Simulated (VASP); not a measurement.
# ZrGeSe (P4/nmm) in VASP: single point with r2SCAN

Aim: the single point of ZrGeSe with r2SCAN.

All numbers are computed with VASP 6.6.1; they aren't measurements. Logs are shortened: lines on timing, memory, paths and dates and some standing lists are left out, and cuts for length are marked.

**1. The cell of the first run**

It takes space group P4/nmm (No. 129, tetragonal). Conventional cell: a = 3.718 Å, b = 3.718 Å, c = 8.378 Å, α = 90.00°, β = 90.00°, γ = 90.00°. Within 3.8 Å of Zr (site symmetry 4mm) lie 5 Se at 2.80 to 3.03 Å and 4 Ge at 2.87 Å and 4 Zr at 3.72 Å. Ge (site symmetry -4m2) has 4 Ge at 2.63 Å and 4 Zr at 2.87 Å within 3.5 Å. Se (site symmetry 4mm) has 5 Zr at 2.80 to 3.03 Å and 8 Se at 3.34 to 3.72 Å and 4 Ge at 3.67 Å within 3.8 Å.

**2. Single point, r2SCAN**

The input, POSCAR:

```
ZrGeSe
1.0
    3.7176730575      0.0000000000      0.0000000000
    0.0000000000      3.7176730575      0.0000000000
    0.0000000000      0.0000000000      8.3784131372
Zr Ge Se
2 2 2
Direct
    0.0000000000      0.5000000000      0.2606814739
    0.5000000000      0.0000000000      0.7393185261
    0.0000000000      0.0000000000      0.0000000000
    0.5000000000      0.5000000000      0.0000000000
    0.0000000000      0.5000000000      0.6229182971
    0.5000000000      0.0000000000      0.3770817029
```

The input, INCAR.step1:

```
SYSTEM = ZrGeSe
ALGO = Normal ; EDIFF = 1E-4
ENCUT = 520 ; GGA = PE
ISMEAR = 0 ; LASPH = .True.
LCHARG = .False. ; LREAL = .False.
LWAVE = .True. ; NBANDS = 41
NELM = 100 ; PREC = Accurate
SIGMA = 0.1
```

The input, INCAR.step2:

```
SYSTEM = ZrGeSe
ALGO = Normal ; EDIFF = 1E-6
ENCUT = 520 ; ISIF = 2
ISMEAR = 0 ; ISTART = 1
LASPH = .True. ; LCHARG = .False.
LMIXTAU = .True. ; LREAL = .False.
LWAVE = .False. ; METAGGA = R2SCAN
NBANDS = 41 ; NELM = 100
PREC = Accurate ; SIGMA = 0.1
```

The input, KPOINTS:

```
k-points
0
Gamma
  10 10 4
  0 0 0
```

Potentials or basis: VASP PAW PBE potentials, release 64 (Zr_sv, Ge_d, Se).

Run with:

```sh
$ cat potpaw_PBE.64/Zr_sv/POTCAR potpaw_PBE.64/Ge_d/POTCAR potpaw_PBE.64/Se/POTCAR > POTCAR
$ cp INCAR.step1 INCAR
$ mpirun -np 1 vasp_std > vasp.out
$ cp INCAR.step2 INCAR
$ mpirun -np 1 vasp_std > vasp.out
```

OUTCAR:

```text
SYSTEM = ZrGeSe
   EDIFF = 1E-6
   ENCUT = 520
   ISIF = 2
   ISMEAR = 0
   ISTART = 1
   LASPH = .True.
   LREAL = .False.
   METAGGA = R2SCAN
   NELM = 100
   PREC = Accurate

 ion  position               nearest neighbor table
   1  0.000  0.500  0.261-   6 2.80   6 2.80   6 2.80   6 2.80   4 2.87   4 2.87   3 2.87   3 2.87
                             5 3.03
   2  0.500  0.000  0.739-   5 2.80   5 2.80   5 2.80   5 2.80   4 2.87   3 2.87   3 2.87   4 2.87
                             6 3.03
   3  0.000  0.000  0.000-   4 2.63   4 2.63   4 2.63   4 2.63   2 2.87   2 2.87   1 2.87   1 2.87

   4  0.500  0.500  0.000-   3 2.63   3 2.63   3 2.63   3 2.63   2 2.87   1 2.87   1 2.87   2 2.87

   5  0.000  0.500  0.623-   2 2.80   2 2.80   2 2.80   2 2.80   1 3.03
   6  0.500  0.000  0.377-   1 2.80   1 2.80   1 2.80   1 2.80   2 3.03

  LATTYP: Found a simple tetragonal cell.
 ALAT       =     3.7176730575
 C/A-ratio  =     2.2536713174

  Lattice vectors:

 A1 = (   3.7176730575,   0.0000000000,   0.0000000000)
 A2 = (   0.0000000000,   3.7176730575,   0.0000000000)
 A3 = (   0.0000000000,   0.0000000000,   8.3784131372)

Analysis of symmetry for initial positions (statically):
=====================================================================
 Subroutine PRICEL returns:
 Original cell was already a primitive cell.

 Routine SETGRP: Setting up the symmetry group for a
 simple tetragonal supercell.

 Subroutine GETGRP returns: Found 16 space group operations
 (whereof  8 operations were pure point group operations)
 out of a pool of 16 trial point group operations.

The static configuration has the point symmetry D_2d.
 The point group associated with its full space group is D_4h.

Analysis of symmetry for dynamics (positions and initial velocities):
=====================================================================
 Subroutine PRICEL returns:
 Original cell was already a primitive cell.

 Routine SETGRP: Setting up the symmetry group for a
 simple tetragonal supercell.

 Subroutine GETGRP returns: Found 16 space group operations
 (whereof  8 operations were pure point group operations)
 out of a pool of 16 trial point group operations.

The dynamic configuration has the point symmetry D_2d.
 The point group associated with its full space group is D_4h.

 Subroutine INISYM returns: Found 16 space group operations
 (whereof  8 operations are pure point group operations),
 and found     1 'primitive' translations

----------------------------------------------------------------------------------------

                                     Primitive cell

  volume of cell :     115.7988

  direct lattice vectors                    reciprocal lattice vectors
     3.717673057  0.000000000  0.000000000     0.268985461  0.000000000  0.000000000
     0.000000000  3.717673057  0.000000000     0.000000000  0.268985461  0.000000000
     0.000000000  0.000000000  8.378413137     0.000000000  0.000000000  0.119354344

  length of vectors
     3.717673057  3.717673057  8.378413137     0.268985461  0.268985461  0.119354344

  position of ions in fractional coordinates (direct lattice)
     0.000000000  0.500000000  0.260681474
     0.500000000  0.000000000  0.739318526
     0.000000000  0.000000000  0.000000000
     0.500000000  0.500000000  0.000000000
     0.000000000  0.500000000  0.622918297
     0.500000000  0.000000000  0.377081703

  ion indices of the primitive-cell ions
   primitive index   ion index
                 1           1
                 2           2
                 3           3
                 4           4
                 5           5
                 6           6

----------------------------------------------------------------------------------------

 KPOINTS: k-points

Automatic generation of k-mesh.
 Grid dimensions read from file:
 generate k-points for:   10   10    4

 Generating k-lattice:

  Cartesian coordinates                     Fractional coordinates (reciprocal lattice)
     0.026898546  0.000000000  0.000000000     0.100000000  0.000000000  0.000000000
     0.000000000  0.026898546  0.000000000     0.000000000  0.100000000  0.000000000
     0.000000000  0.000000000  0.029838586     0.000000000  0.000000000  0.250000000

  Length of vectors
     0.026898546  0.026898546  0.029838586

  Shift w.r.t. Gamma in fractional coordinates (k-lattice)
     0.000000000  0.000000000  0.000000000

 Subroutine IBZKPT returns following result:
 ===========================================

 Found     63 irreducible k-points:

 Following reciprocal coordinates:
            Coordinates               Weight
  0.000000  0.000000  0.000000      1.000000
  0.100000  0.000000  0.000000      4.000000
  0.200000  0.000000  0.000000      4.000000
  0.300000  0.000000  0.000000      4.000000
  0.400000  0.000000  0.000000      4.000000
  0.500000  0.000000  0.000000      2.000000
[... 16 lines left out ...]
  0.100000  0.000000  0.250000      8.000000
  0.200000  0.000000  0.250000      8.000000
 [... further k-points ...]
   k-points           NKPTS =     63   k-points in BZ     NKDIM =     63   number of bands    NBANDS=     41
   number of dos      NEDOS =    301   number of ions     NIONS =      6
   total plane-waves  NPLWV =  50176
   dimension x,y,z NGX =    28 NGY =   28 NGZ =   64
   dimension x,y,z NGXF=    56 NGYF=   56 NGZF=  128
   ions per type =               2   2   2
   NGX,Y,Z   is equivalent  to a cutoff of  12.52, 12.52, 12.70 a.u.
   NGXF,Y,Z  is equivalent  to a cutoff of  25.04, 25.04, 25.40 a.u.
 SYSTEM =  ZrGeSe
   PREC   = accura    normal or accurate (medium, high low for compatibility)
   ISTART =      1    job   : 0-new  1-cont  2-samecut
   ICHARG =      0    charge: 1-file 2-atom 10-const
   ISPIN  =      1    spin polarized calculation?
   LNONCOLLINEAR =      F non collinear calculations
   LSORBIT =      F    spin-orbit coupling
   LASPH  =      T    aspherical Exc in radial PAW
   ENCUT  =  520.0 eV  38.22 Ry    6.18 a.u.   6.91  6.91 15.58*2*pi/ulx,y,z
   NELM   =    100;   NELMIN=  2; NELMDL=  0     # of ELM steps
   EDIFF  = 0.1E-05   stopping-criterion for ELM
   LREAL  =      F    real-space projection
   EDIFFG = 0.1E-04   stopping-criterion for IOM
   NSW    =      0    number of steps for IOM
   IBRION =     -1    ionic relax: 0-MD 1-quasi-New 2-CG
   NFREE  =      0    steps in history (QN), initial steepest desc. (CG)
   ISIF   =      2    stress and relaxation
   ISYM   =      2    0-nonsym 1-usesym 2-fastsym
   POTIM  = 0.5000    time-step for ionic-motion
   TEBEG  =    0.0;   TEEND  =   0.0 temperature during run
   PSTRESS=    0.0 pullay stress
   NELECT =      64.0000    total number of electrons
   NUPDOWN=      -1.0000    fix difference up-down
   EMIN   =  10.00;   EMAX   =-10.00  energy-range for DOS
   EFERMI =   0.00;   METHOD = LEGACY
   ISMEAR =     0;   SIGMA  =   0.10  broadening in eV -4-tet -1-fermi 0-gaus
   EFERMI_NEDOS =   21; number of points for ismear=-14 and -15
   IALGO  =     38    algorithm
   IMIX   =      4    mixing-type and parameters
     AMIX     =   0.40;   BMIX     =  1.00
     AMIX_MAG =   1.60;   BMIX_MAG =  1.00
  volume/ion in A,a.u.               =      19.30       130.24
  Fermi-wavevector in a.u.,A,eV,Ry     =   1.343487  2.538822 24.557932  1.804957
  Thomas-Fermi vector in A             =   2.471557
   LORBIT       =      0    0 simple, 1 ext, 2 COOP (PROOUT), +10 PAW based schemes
   METAGGA = R2SCAN    functional components
   LHFCALC =     F    Hartree Fock is set to
   AEXX    =    0.0000 exact exchange contribution
   IVDW    =     0    specifies the selected vdW correction
   LEPSILON=     F    determine dielectric tensor
   LRPA    =     F    only Hartree local field effects (RPA)
 non-spin polarized calculation
 Gauss-broadening in eV      SIGMA  =   0.10
  energy-cutoff  :      520.00
  volume of cell :      115.80
 maximum number of plane-waves:      3156
 NGX is ok and might be reduce to    28
   NGX = 13   NGY = 13   NGZ = 31

 number of electron      64.0000010 magnetization

 Free energy of the ion-electron system (eV)
  ---------------------------------------------------
  ext. energy  EPLUGINS =         0.00000000
  ---------------------------------------------------
  free energy    TOTEN  =      -108.95029350 eV

  energy without entropy =     -108.94384755  energy(sigma->0) =     -108.94707052

 E-fermi :   8.4629     XC(G=0): -12.0030

 val. band max:        8.4593636388   @ k =   0.2000   0.2000   0.0000
 cond. band min:       8.4735765133   @ k =   0.2000   0.2000   0.0000
 fundamental gap:      0.0142128745
 Fermi energy:         8.4629323043

 k-point     1 :       0.0000    0.0000    0.0000
  band No.  band energies     occupation
      1     -43.1679      2.00000
      2     -43.1672      2.00000
      3     -20.5349      2.00000
      4     -20.5029      2.00000
      5     -20.4678      2.00000
      6     -20.4678      2.00000
[... 33 lines left out ...]
     40      12.3119      0.00000
     41      12.3120      0.00000

 k-point     2 :       0.1000    0.0000    0.0000
  band No.  band energies     occupation
      1     -43.1671      2.00000
      2     -43.1664      2.00000
      3     -20.5326      2.00000
      4     -20.5020      2.00000
      5     -20.4831      2.00000
      6     -20.4828      2.00000
[... 33 lines left out ...]
     40      11.8973      0.00000
     41      12.3265      0.00000

 k-point     3 :       0.2000    0.0000    0.0000
  band No.  band energies     occupation
      1     -43.1650      2.00000
      2     -43.1644      2.00000
      3     -20.5309      2.00000
      4     -20.5234      2.00000
      5     -20.5176      2.00000
      6     -20.4992      2.00000
[... 875 lines left out ...]
      2     -43.1665      2.00000
      3     -20.5287      2.00000
      4     -20.5061      2.00000
      5     -20.4845      2.00000
      6     -20.4812      2.00000
[... 33 lines left out ...]
     40      12.0517      0.00000
     41      12.1236      0.00000

 k-point    24 :       0.2000    0.0000    0.2500
  band No.  band energies     occupation
      1     -43.1649      2.00000
      2     -43.1645      2.00000
      3     -20.5298      2.00000
      4     -20.5244      2.00000
      5     -20.5149      2.00000
      6     -20.5021      2.00000
[... 33 lines left out ...]
     40      11.9707      0.00000
     41      12.0615      0.00000

 [... further k-points ...]

------------------------ aborting loop because EDIFF is reached ----------------------------------------

  FORCE on cell =-STRESS in cart. coord.  units (eV):
  Direction    XX          YY          ZZ          XY          YZ          ZX
  --------------------------------------------------------------------------------------
  -------------------------------------------------------------------------------------
  Total        0.0091079      0.0091079     -0.0060016      0.0000000      0.0000000      0.0000000
  in kB        0.1260161      0.1260161     -0.0830378      0.0000000      0.0000000      0.0000000
  external PRESSURE =       0.0563314 kB  Pullay stress =       0.0000000 kB

 VOLUME and BASIS-vectors are now :
 -----------------------------------------------------------------------------
  energy-cutoff  :      520.00
  volume of cell :      115.80
      direct lattice vectors                 reciprocal lattice vectors
     3.717673057  0.000000000  0.000000000     0.268985461  0.000000000  0.000000000
     0.000000000  3.717673057  0.000000000     0.000000000  0.268985461  0.000000000
     0.000000000  0.000000000  8.378413137     0.000000000  0.000000000  0.119354344

 POSITION                                       TOTAL-FORCE (eV/Angst)
 -----------------------------------------------------------------------------------
      0.00000      1.85884      2.18410         0.000000      0.000000     -0.002297
      1.85884      0.00000      6.19432         0.000000      0.000000      0.002297
      0.00000      0.00000      0.00000         0.000000     -0.000000     -0.000000
      1.85884      1.85884      0.00000        -0.000000      0.000000     -0.000000
      0.00000      1.85884      5.21907         0.000000     -0.000000     -0.001506
      1.85884      0.00000      3.15935        -0.000000      0.000000      0.001506
 -----------------------------------------------------------------------------------
    total drift:                                0.000000      0.000000      0.000000

  FREE ENERGIE OF THE ION-ELECTRON SYSTEM (eV)
  ---------------------------------------------------
  free  energy   TOTEN  =      -108.9502935021 eV

  energy  without entropy=     -108.9438475453  energy(sigma->0) =     -108.94707052
```

It took 11 min on 1 thread of Intel Xeon 6975P-C (Granite Rapids), shared host; peak memory 0.4 GiB.

What came out:

```
Free energy            : -108.9503 eV
Pressure               : 0.0 GPa
Band gap on the k mesh : zero (bands 32 and 33 overlap by 0.29 eV)
```

Forces in eV/Å, atoms in the order of the input:
```
Zr   0.000  0.000 -0.002
Zr   0.000  0.000  0.002
Ge   0.000  0.000  0.000
Ge   0.000  0.000  0.000
Se   0.000  0.000 -0.002
Se   0.000  0.000  0.002
```

Caveat: the PAW data sets were made with another functional, which shifts forces and pressure a little.
